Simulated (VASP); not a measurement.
**ZrPbO3 under changes of volume**

One of the cells (14.217 Å³/atom); the others are scaled copies at fixed shape and fractional positions:

```
CELL_PARAMETERS angstrom
4.14251 0.00000 0.00000
0.00000 4.14251 0.00000
0.00000 0.00000 4.14251
ATOMIC_POSITIONS crystal
Pb 0.50000 0.50000 0.50000
Zr 0.00000 0.00000 0.00000
O 0.00000 0.50000 0.00000
O 0.00000 0.00000 0.50000
O 0.50000 0.00000 0.00000
```

The cell is a database's computed one.

| Property | Result |
| --- | --- |
| Program | VASP 6.6.1 |
| Functional | PBEsol |
| Potentials or basis | VASP PAW PBE potentials, release 64 (Pb_d, Zr_sv, O) |
| Cutoff | 520 eV |
| k mesh | 6 × 6 × 6 |
| Occupations | gaussian, width 0.02 eV |
| Spin | no spin polarisation |

```csv
volume (Å³/atom),energy over the lowest point (meV/atom),pressure (GPa),gap on the mesh (eV)
13.649,?,?,?
13.933,3.60,3.7,2.36
14.217,0.00,0.1,2.33
14.502,2.44,-3.2,2.27
14.786,10.31,-6.1,2.21
```

Problem. What does the run at 13.649 Å³/atom give?

Solution. Energy over the lowest point 13.97 meV/atom; pressure 7.7 GPa; gap on the mesh 2.36 eV.

Worked out: A Birch-Murnaghan fit of order 2 (a polynomial in V^(-2/3)) to the other rows has its minimum at 14.24 Å³/atom with B0 = V·E''(V) = 169 GPa. It gives 13.84 meV/atom at 13.649 Å³/atom, against the run's 13.97, and -dE/dV = 7.8 GPa, against 7.7. A parabola through the other rows of the gap, of slope -0.508 eV per unit of ln V there, extrapolates to 2.38 eV, against the run's 2.36.

Energies are extrapolated to zero smearing.

Caveats: the PAW data sets were made with another functional, which shifts forces and pressure a little; spin-orbit coupling is left out, which as a rule narrows the gap of such compounds by several tenths of an eV.

A mesh can miss the band edges.

Time and hardware: 5 timed runs behind this (PBEsol equation of state; inputs of 5 atoms) took 23 to 29 s of wall time each (median 24 s), on 2 MPI ranks of AMD EPYC 7R43 (Zen 3). Launch command: `mpirun -np 2 vasp_std > vasp.out`. The hosts were shared with other jobs, which can slow a run.
